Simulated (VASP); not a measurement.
# ZrO2: what each functional gives, and what it costs, part 2 of 5

Wanted: bands and gap of ZrO2 from one functional after another. The start is a cell from a database of measured crystal structures.

VASP 6.6.1, plane waves and PAW; the level of theory is named at each step.

So far, least gap on mesh and path (eV): step 2 (bands, level LDA, k 3×3×3) 3.58.

### 3. Bands with PBE, k 3×3×3

This step: PBE; plane waves and PAW (Zr_sv, O) (VASP 6.6.1).

PBE, the usual starting point, adds the gradient of the density.

Contents of INCAR:

```
SYSTEM = ZrO2
PREC = Accurate
ENCUT = 520
EDIFF = 1E-06
NELM = 100
ISMEAR = 0
SIGMA = 0.02
LREAL = .FALSE.
ALGO = Normal
GGA = PE
NBANDS = 76
LASPH = .TRUE.
LORBIT = 11
LWAVE = .FALSE.
LCHARG = .FALSE.
KPAR = 2
NCORE = 4
```

Contents of POSCAR:

```
ZrO2
1.0
    5.1462000000      0.0000000000      0.0000000000
    0.0000000000      5.2082000000      0.0000000000
   -0.8543355407      0.0000000000      5.2463940982
Zr O
4 8
Direct
    0.2754000000      0.0395000000      0.2083000000
    0.7246000000      0.5395000000      0.2917000000
    0.7246000000      0.9605000000      0.7917000000
    0.2754000000      0.4605000000      0.7083000000
    0.0700000000      0.3317000000      0.3447000000
    0.9300000000      0.8317000000      0.1553000000
    0.9300000000      0.6683000000      0.6553000000
    0.0700000000      0.1683000000      0.8447000000
    0.4496000000      0.7569000000      0.4792000000
    0.5504000000      0.2569000000      0.0208000000
    0.5504000000      0.2431000000      0.5208000000
    0.4496000000      0.7431000000      0.9792000000
```

Contents of KPOINTS:

```
Automatic mesh
0
Gamma
3 3 3
0 0 0
```

Contents of KPOINTS_OPT:

```
Line mode
12
Line-mode
Reciprocal
  0.00000000   0.00000000   0.00000000 GAMMA
  0.00000000   0.00000000   0.50000000 Y

  0.00000000   0.00000000   0.50000000 Y
 -0.43339257   0.00000000   0.57194875 H

 -0.43339257   0.00000000   0.57194875 H
 -0.50000000   0.00000000   0.50000000 C

 -0.50000000   0.00000000   0.50000000 C
 -0.50000000   0.50000000   0.50000000 E

 -0.50000000   0.50000000   0.50000000 E
 -0.56660743   0.50000000   0.42805125 M1

 -0.56660743   0.50000000   0.42805125 M1
 -0.50000000   0.50000000   0.00000000 A

 -0.50000000   0.50000000   0.00000000 A
 -0.50000000   0.00000000   0.00000000 X

 -0.50000000   0.00000000   0.00000000 X
 -0.56660743   0.00000000   0.42805125 H1

 -0.43339257   0.50000000   0.57194875 M
  0.00000000   0.50000000   0.50000000 D

  0.00000000   0.50000000   0.50000000 D
  0.00000000   0.50000000   0.00000000 Z

  0.00000000   0.00000000   0.50000000 Y
  0.00000000   0.50000000   0.50000000 D
```

Potentials, in the order of the species: Zr_sv and O (PBE family, release 64).

Started as:

```bash
> mpirun -np 8 vasp_std
```

Log:

```text
[banner, memory and clock lines left out]
running    8 mpi-ranks, on    1 nodes
 distrk:  each k-point on    4 cores,    2 groups
 distr:  one band on    4 cores,    1 groups

 POSCAR found type information on POSCAR ZrO
 POSCAR found :  2 types and      12 ions
 LDA part: xc-table for (Slater+PW92), standard interpolation
 POSCAR, INCAR and KPOINTS ok, starting setup
 FFT: planning ... GRIDC
 FFT: planning ... GRID_SOFT
 FFT: planning ... GRID
 WAVECAR not read
 entering main loop
       N       E                     dE             d eps       ncg     rms          rms(c)
DAV:   1     0.886822334081E+03    0.88682E+03   -0.52127E+04  1520   0.129E+03
DAV:   2    -0.630363783615E+02   -0.94986E+03   -0.89231E+03  1676   0.385E+02
DAV:   3    -0.133597072519E+03   -0.70561E+02   -0.69846E+02  1992   0.982E+01
DAV:   4    -0.138754737878E+03   -0.51577E+01   -0.51330E+01  2296   0.191E+01
DAV:   5    -0.138911175844E+03   -0.15644E+00   -0.15642E+00  1916   0.310E+00    0.527E+01
DAV:   6    -0.115103995350E+03    0.23807E+02   -0.63623E+01  1824   0.397E+01    0.173E+01
DAV:   7    -0.115127062056E+03   -0.23067E-01   -0.60823E+00  1884   0.883E+00    0.155E+01
DAV:   8    -0.115209114505E+03   -0.82052E-01   -0.19492E+00  1640   0.657E+00    0.980E+00
DAV:   9    -0.115038299879E+03    0.17081E+00   -0.56544E-01  1592   0.324E+00    0.104E+00
DAV:  10    -0.115044485143E+03   -0.61853E-02   -0.23720E-02  1932   0.842E-01    0.101E+00
DAV:  11    -0.115043639157E+03    0.84599E-03   -0.33688E-03  1728   0.338E-01    0.167E-01
DAV:  12    -0.115043711046E+03   -0.71890E-04   -0.40809E-04  2116   0.813E-02    0.323E-02
DAV:  13    -0.115043750189E+03   -0.39143E-04   -0.70818E-05  1600   0.417E-02    0.176E-02
DAV:  14    -0.115043750177E+03    0.11782E-07   -0.73368E-06  1840   0.140E-02
   1 F= -.11504375E+03 E0= -.11504375E+03  d E =-.132395E-85
 Start KPOINTS_OPT (optional k-point list driver)
k-point batch [1-10\132]
       N       E                     dE             ncg
DAV:   1     0.168204478042E+04   -0.45921E+04     1520
DAV:   2    -0.732101050851E+04   -0.90031E+04     1700
DAV:   3    -0.798892252562E+04   -0.66791E+03     2064
DAV:   4    -0.804141539540E+04   -0.52493E+02     2304
DAV:   5    -0.804380970417E+04   -0.23943E+01     1928
DAV:   6    -0.804382845799E+04   -0.18754E-01     2192
DAV:   7    -0.804382892602E+04   -0.46803E-03     1968
DAV:   8    -0.804382893059E+04   -0.45738E-05     1736
DAV:   9    -0.804382893073E+04   -0.14010E-06     1144
[...]
k-point batch [131-132\132]
       N       E                     dE             ncg
DAV:   1     0.163749706393E+05   -0.44871E+04      304
DAV:   2     0.145640550600E+05   -0.18109E+04      348
DAV:   3     0.144277912008E+05   -0.13626E+03      396
DAV:   4     0.144180377740E+05   -0.97534E+01      464
DAV:   5     0.144177175601E+05   -0.32021E+00      368
DAV:   6     0.144177147906E+05   -0.27695E-02      416
DAV:   7     0.144177147050E+05   -0.85541E-04      392
DAV:   8     0.144177147044E+05   -0.66569E-06      328
```

It took 1.7 min on 8 MPI ranks of AMD EPYC 9R14 (Zen 4), shared host; peak memory 1.5 GiB.

Parts of OUTCAR (step 3):

```text
 Found     10 irreducible k-points:

   NELECT =      96.0000    total number of electrons

 E-fermi :   6.1629

 k-point     1 :       0.0000    0.0000    0.0000
  band No.  band energies     occupation
    ...
     44       5.0859      2.00000
     45       5.3001      2.00000
     46       5.4105      2.00000
     47       5.7017      2.00000
     48       5.8873      2.00000
     49       9.9408      0.00000
     50      10.2816      0.00000
     51      10.5834      0.00000
     52      10.8588      0.00000
     53      10.9108      0.00000
    ...

 k-point     2 :       0.3333    0.0000    0.0000
  band No.  band energies     occupation
    ...
     44       5.1035      2.00000
     45       5.2503      2.00000
     46       5.3281      2.00000
     47       5.4246      2.00000
     48       5.8321      2.00000
     49       9.7301      0.00000
     50      10.3211      0.00000
     51      10.5784      0.00000
     52      10.5969      0.00000
     53      11.1875      0.00000
    ...

  Total        5.0861688      4.9245157      4.7897450      0.0000000      0.0000000      0.0039489
  in kB       57.9516925     56.1098213     54.5742467      0.0000000      0.0000000      0.0449935
  external PRESSURE =      56.2119202 kB  Pullay stress =       0.0000000 kB

 POSITION                                       TOTAL-FORCE (eV/Angst)
 -----------------------------------------------------------------------------------
      1.23931      0.20572      1.09282         0.196928      0.079719      0.153950
      3.47973      2.80982      1.53037        -0.196928      0.079719     -0.153950
      3.05256      5.00248      4.15357        -0.196928     -0.079719     -0.153950
      0.81214      2.39838      3.71602         0.196928     -0.079719      0.153950
      0.06574      1.72756      1.80843        -0.114313      0.061396     -0.048060
      4.65329      4.33166      0.81477         0.114313      0.061396      0.048060
      4.22612      3.48064      3.43796         0.114313     -0.061396      0.048060
     -0.36142      0.87654      4.43163        -0.114313     -0.061396     -0.048060
      1.90433      3.94209      2.51407        -0.071186      0.039425     -0.020643
      2.81470      1.33799      0.10912         0.071186      0.039425      0.020643
      2.38753      1.26611      2.73232         0.071186     -0.039425      0.020643
      1.47717      3.87021      5.13727        -0.071186     -0.039425     -0.020643
 -----------------------------------------------------------------------------------
    total drift:                                0.000000     -0.000000     -0.000000

  FREE ENERGIE OF THE ION-ELECTRON SYSTEM (eV)
  ---------------------------------------------------
  free  energy   TOTEN  =      -115.0437501774 eV

  energy  without entropy=     -115.0437501774  energy(sigma->0) =     -115.04375018

 total charge
# of ion       s       p       d       tot
------------------------------------------
    1        2.182   6.063   1.399   9.643
    2        2.182   6.063   1.399   9.643
    3        2.182   6.063   1.399   9.643
    4        2.182   6.063   1.399   9.643
    5        1.567   3.536   0.000   5.104
    6        1.567   3.536   0.000   5.104
    7        1.567   3.536   0.000   5.104
    8        1.567   3.536   0.000   5.104
    9        1.561   3.530   0.000   5.091
   10        1.561   3.530   0.000   5.091
   11        1.561   3.530   0.000   5.091
   12        1.561   3.530   0.000   5.091
--------------------------------------------------
tot         21.241  52.514   5.594  79.350

[... 9 parts as in an earlier step ...]

[... 5 further parts left out ...]
```

At this level the cell is under a pressure of 5.6 GPa, so at these settings it is away from equilibrium.

Numbers from this step:

- electronic steps: 14
- free energy (TOTEN): -115.0438 eV
- Fermi energy: 6.163 eV
- pressure: 5.621 GPa
- least gap on mesh and path: 3.700 eV
- least direct gap on mesh and path: 3.751 eV

The electronic bands at the labelled points (eV, zero at the valence-band top; v1 is the highest filled band, c1 the lowest empty one):

```
          point     v4     v3     v2     v1    c1    c2    c3    c4
              Γ  -0.59  -0.48  -0.19   0.00  4.05  4.39  4.70  4.97
0.45 of the way  -0.64  -0.52  -0.33  -0.19  4.12  4.41  4.48  4.87
              Y  -0.71  -0.71  -0.44  -0.44  4.30  4.30  4.55  4.55
0.45 of the way  -0.79  -0.68  -0.49  -0.35  4.04  4.20  4.64  4.70
              H  -0.95  -0.71  -0.59  -0.32  3.84  4.00  4.86  4.93
0.45 of the way  -0.94  -0.78  -0.54  -0.38  3.86  3.95  4.89  4.93
              C  -0.89  -0.89  -0.46  -0.46  3.90  3.90  4.92  4.92
0.45 of the way  -0.75  -0.75  -0.59  -0.59  3.96  3.96  4.84  4.84
              E  -0.99  -0.99  -0.68  -0.68  4.15  4.15  4.67  4.67
0.45 of the way  -0.98  -0.98  -0.67  -0.67  4.16  4.16  4.68  4.68
             M1  -0.97  -0.97  -0.66  -0.66  4.17  4.17  4.70  4.70
0.45 of the way  -0.99  -0.99  -0.66  -0.66  4.27  4.27  4.67  4.67
              A  -0.87  -0.87  -0.55  -0.55  4.35  4.35  4.65  4.65
0.45 of the way  -0.91  -0.62  -0.60  -0.38  4.04  4.22  4.72  4.92
              X  -0.65  -0.55  -0.42  -0.08  3.70  4.59  4.64  4.80
0.45 of the way  -0.80  -0.74  -0.46  -0.05  3.72  4.38  4.68  4.85
             H1  -0.95  -0.71  -0.59  -0.32  3.84  4.00  4.86  4.93
      jump to M  -0.97  -0.97  -0.66  -0.66  4.17  4.17  4.70  4.70
0.45 of the way  -0.92  -0.92  -0.61  -0.61  4.20  4.20  4.78  4.78
              D  -0.88  -0.88  -0.62  -0.62  4.40  4.40  4.54  4.54
0.45 of the way  -0.78  -0.78  -0.51  -0.51  4.49  4.49  4.70  4.70
              Z  -0.80  -0.80  -0.40  -0.40  4.58  4.58  4.92  4.92
      jump to Y  -0.71  -0.71  -0.44  -0.44  4.30  4.30  4.55  4.55
0.55 of the way  -0.73  -0.73  -0.59  -0.59  4.32  4.32  4.67  4.67
              D  -0.88  -0.88  -0.62  -0.62  4.40  4.40  4.54  4.54
```

Of the projections kept (Zr, O), the largest for each band there; the rest of the weight can lie on other orbitals:

```
point      v4      v3      v2      v1       c1       c2       c3       c4
    Γ  O 0.93  O 0.94  O 0.96  O 1.00  Zr 0.96  Zr 0.98  Zr 0.88  Zr 0.92
    Y  O 0.92  O 0.92  O 0.96  O 0.96  Zr 0.85  Zr 0.85  Zr 0.95  Zr 0.95
    H  O 0.91  O 0.96  O 0.92  O 0.96  Zr 0.88  Zr 0.90  Zr 0.85  Zr 0.85
    C  O 0.93  O 0.93  O 0.95  O 0.95  Zr 0.89  Zr 0.89  Zr 0.84  Zr 0.84
    E  O 0.88  O 0.88  O 0.93  O 0.93  Zr 0.85  Zr 0.85  Zr 0.92  Zr 0.92
   M1  O 0.89  O 0.89  O 0.93  O 0.93  Zr 0.85  Zr 0.85  Zr 0.92  Zr 0.92
```

Force by atom:

```
atom  x (eV/Å)  y (eV/Å)  z (eV/Å)   size
 Zr1     0.197     0.080     0.154  0.262
 Zr2    -0.197     0.080    -0.154  0.262
 Zr3    -0.197    -0.080    -0.154  0.262
 Zr4     0.197    -0.080     0.154  0.262
  O5    -0.114     0.061    -0.048  0.138
  O6     0.114     0.061     0.048  0.138
  O7     0.114    -0.061     0.048  0.138
  O8    -0.114    -0.061    -0.048  0.138
  O9    -0.071     0.039    -0.021  0.084
 O10     0.071     0.039     0.021  0.084
 O11     0.071    -0.039     0.021  0.084
 O12    -0.071    -0.039    -0.021  0.084
```

The gap is 3.70 eV, indirect, from Γ to X. Against LDA that is +0.12 eV; the cost is about the same.

### 4. Bands with r2SCAN, k 3×3×3

This step: r2SCAN; plane waves and PAW (Zr_sv, O) (VASP 6.6.1).

r2SCAN adds the kinetic-energy density, costs more than a GGA and is run with LASPH.

Changes to INCAR since step 3:

```diff
@@ -9,5 +9,5 @@
 ALGO = Normal
-GGA = PE
+METAGGA = R2SCAN
+LASPH = .TRUE.
 NBANDS = 76
-LASPH = .TRUE.
 LORBIT = 11
```

POSCAR is that of step 3.

KPOINTS is that of step 3.

KPOINTS_OPT is that of step 3.

Started as:

```bash
> mpirun -np 8 vasp_std
```

Log:

```text
[banner, memory and clock lines left out]
running    8 mpi-ranks, on    1 nodes
[...]
[... a notice as in an earlier step ...]

 LDA part: xc-table for (None), standard interpolation
 POSCAR, INCAR and KPOINTS ok, starting setup
[...]
entering main loop
       N       E                     dE             d eps       ncg     rms          rms(c)
DAV:   1     0.806167705995E+03    0.80617E+03   -0.53129E+04  1520   0.132E+03
DAV:   2    -0.164685328643E+03   -0.97085E+03   -0.91174E+03  1676   0.396E+02
DAV:   3    -0.240378301491E+03   -0.75693E+02   -0.74818E+02  2112   0.101E+02
DAV:   4    -0.246778786872E+03   -0.64005E+01   -0.63365E+01  2448   0.209E+01
[...]
DAV:  13    -0.184074074134E+03   -0.11233E-04   -0.45215E-05  1624   0.360E-02    0.198E-02
DAV:  14    -0.184074066103E+03    0.80305E-05   -0.12421E-05  1680   0.208E-02    0.114E-02
DAV:  15    -0.184074066190E+03   -0.86964E-07   -0.11957E-06  1016   0.527E-03
   1 F= -.18407407E+03 E0= -.18407407E+03  d E =-.255518E-19
 Start KPOINTS_OPT (optional k-point list driver)
k-point batch [1-10\132]
       N       E                     dE             ncg
DAV:   1     0.127285103249E+04   -0.50013E+04     1520
DAV:   2    -0.810551153539E+04   -0.93784E+04     1708
DAV:   3    -0.878461145954E+04   -0.67910E+03     2032
DAV:   4    -0.883879526292E+04   -0.54184E+02     2336
DAV:   5    -0.884126423082E+04   -0.24690E+01     1920
DAV:   6    -0.884128346164E+04   -0.19231E-01     2184
DAV:   7    -0.884128394559E+04   -0.48395E-03     2032
DAV:   8    -0.884128394993E+04   -0.43390E-05     1640
DAV:   9    -0.884128395006E+04   -0.13154E-06     1160
[...]
k-point batch [131-132\132]
       N       E                     dE             ncg
DAV:   1     0.162933515939E+05   -0.45688E+04      304
DAV:   2     0.144064080644E+05   -0.18869E+04      356
DAV:   3     0.142683293101E+05   -0.13808E+03      396
DAV:   4     0.142586209600E+05   -0.97084E+01      464
DAV:   5     0.142583009727E+05   -0.31999E+00      376
DAV:   6     0.142582982552E+05   -0.27176E-02      424
DAV:   7     0.142582981686E+05   -0.86590E-04      392
DAV:   8     0.142582981680E+05   -0.61466E-06      328
```

Wall time 4.7 min (8 MPI ranks); peak memory 1.6 GiB; 34 min of CPU time.

Parts of OUTCAR (step 4):

```text
  Total        2.0136494      1.8781864      1.8046950      0.0000000      0.0000000      0.0102292
  in kB       22.9434763     21.4000133     20.5626545      0.0000000      0.0000000      0.1165512
  external PRESSURE =      21.6353813 kB  Pullay stress =       0.0000000 kB

 POSITION                                       TOTAL-FORCE (eV/Angst)
 -----------------------------------------------------------------------------------
      1.23931      0.20572      1.09282         0.158971      0.058887      0.133267
      3.47973      2.80982      1.53037        -0.158971      0.058887     -0.133267
      3.05256      5.00248      4.15357        -0.158971     -0.058887     -0.133267
      0.81214      2.39838      3.71602         0.158971     -0.058887      0.133267
      0.06574      1.72756      1.80843        -0.096483      0.075534     -0.012555
      4.65329      4.33166      0.81477         0.096483      0.075534      0.012555
      4.22612      3.48064      3.43796         0.096483     -0.075534      0.012555
     -0.36142      0.87654      4.43163        -0.096483     -0.075534     -0.012555
      1.90433      3.94209      2.51407        -0.034698      0.031808     -0.021786
      2.81470      1.33799      0.10912         0.034698      0.031808      0.021786
      2.38753      1.26611      2.73232         0.034698     -0.031808      0.021786
      1.47717      3.87021      5.13727        -0.034698     -0.031808     -0.021786
 -----------------------------------------------------------------------------------
    total drift:                                0.000000     -0.000000     -0.000000

  FREE ENERGIE OF THE ION-ELECTRON SYSTEM (eV)
  ---------------------------------------------------
  free  energy   TOTEN  =      -184.0740661901 eV

  energy  without entropy=     -184.0740661901  energy(sigma->0) =     -184.07406619

[... 2 parts as in an earlier step ...]

[... 1 further part left out ...]
[key lines of the parts left out:]
E-fermi :   5.6852
```

The PAW data sets were made with PBE, which is usual practice but a small mismatch for other functionals. At this level the cell is under a pressure of 2.2 GPa, so at these settings it is away from equilibrium.

The electronic bands at the labelled points (eV, zero at the valence-band top; v1 is the highest filled band, c1 the lowest empty one):

```
          point     v4     v3     v2     v1    c1    c2    c3    c4
              Γ  -0.61  -0.50  -0.20   0.00  4.54  4.91  5.19  5.48
0.45 of the way  -0.65  -0.55  -0.34  -0.20  4.59  4.93  4.97  5.38
              Y  -0.74  -0.74  -0.45  -0.45  4.77  4.77  5.07  5.07
0.45 of the way  -0.81  -0.70  -0.49  -0.36  4.52  4.69  5.14  5.21
              H  -0.98  -0.72  -0.60  -0.33  4.31  4.48  5.36  5.44
0.45 of the way  -0.97  -0.80  -0.55  -0.39  4.34  4.44  5.40  5.44
              C  -0.91  -0.91  -0.47  -0.47  4.39  4.39  5.42  5.42
0.45 of the way  -0.78  -0.78  -0.60  -0.60  4.44  4.44  5.34  5.34
              E  -1.01  -1.01  -0.69  -0.69  4.63  4.63  5.17  5.17
0.45 of the way  -1.00  -1.00  -0.69  -0.69  4.64  4.64  5.18  5.18
             M1  -0.99  -0.99  -0.68  -0.68  4.65  4.65  5.20  5.20
0.45 of the way  -1.01  -1.01  -0.67  -0.67  4.75  4.75  5.17  5.17
              A  -0.90  -0.90  -0.56  -0.56  4.83  4.83  5.16  5.16
0.45 of the way  -0.92  -0.64  -0.61  -0.39  4.52  4.72  5.22  5.43
              X  -0.68  -0.56  -0.43  -0.07  4.19  5.09  5.15  5.31
0.45 of the way  -0.83  -0.77  -0.48  -0.05  4.20  4.87  5.18  5.36
             H1  -0.98  -0.72  -0.60  -0.33  4.31  4.48  5.36  5.44
      jump to M  -0.99  -0.99  -0.68  -0.68  4.65  4.65  5.20  5.20
0.45 of the way  -0.94  -0.94  -0.62  -0.62  4.68  4.68  5.28  5.28
              D  -0.90  -0.90  -0.64  -0.64  4.90  4.90  5.04  5.04
0.45 of the way  -0.80  -0.80  -0.53  -0.53  4.98  4.98  5.20  5.20
              Z  -0.81  -0.81  -0.42  -0.42  5.07  5.07  5.43  5.43
      jump to Y  -0.74  -0.74  -0.45  -0.45  4.77  4.77  5.07  5.07
0.55 of the way  -0.75  -0.75  -0.60  -0.60  4.80  4.80  5.18  5.18
              D  -0.90  -0.90  -0.64  -0.64  4.90  4.90  5.04  5.04
```

Of the projections kept (Zr, O), the largest for each band there; the rest of the weight can lie on other orbitals:

```
point      v4      v3      v2      v1       c1       c2       c3       c4
    Γ  O 0.93  O 0.94  O 0.96  O 1.00  Zr 0.96  Zr 0.99  Zr 0.88  Zr 0.92
    Y  O 0.92  O 0.92  O 0.96  O 0.96  Zr 0.86  Zr 0.86  Zr 0.95  Zr 0.95
    H  O 0.91  O 0.96  O 0.93  O 0.96  Zr 0.89  Zr 0.91  Zr 0.86  Zr 0.86
    C  O 0.94  O 0.94  O 0.95  O 0.95  Zr 0.90  Zr 0.90  Zr 0.85  Zr 0.85
    E  O 0.89  O 0.89  O 0.93  O 0.93  Zr 0.86  Zr 0.86  Zr 0.93  Zr 0.93
   M1  O 0.90  O 0.90  O 0.93  O 0.93  Zr 0.86  Zr 0.86  Zr 0.93  Zr 0.93
```

The gap is 4.19 eV, indirect, from Γ to X. Against LDA that is +0.61 eV; this run took 2.9 times the core time.

[end of part 2 of 5]

[Lines on the potential files, build, host, timing and source positions are cut from VASP's logs without a mark.]

[Logs are printed without paths, hosts, clocks, repeated set-up lines and the standing remarks that a program may print on its own settings, such as how far it seeks lower states.]

[Hosts, paths, dates, database ids (printed as entryN), source tags and the programs' standing remarks are cut or masked in the printed files.]

[A measured line is paired with the nearest computed mode of its activity, which favours agreement.]

[In band tables of VASP the shares of atoms and orbitals are scaled to a sum of 1 inside the atoms' spheres.]
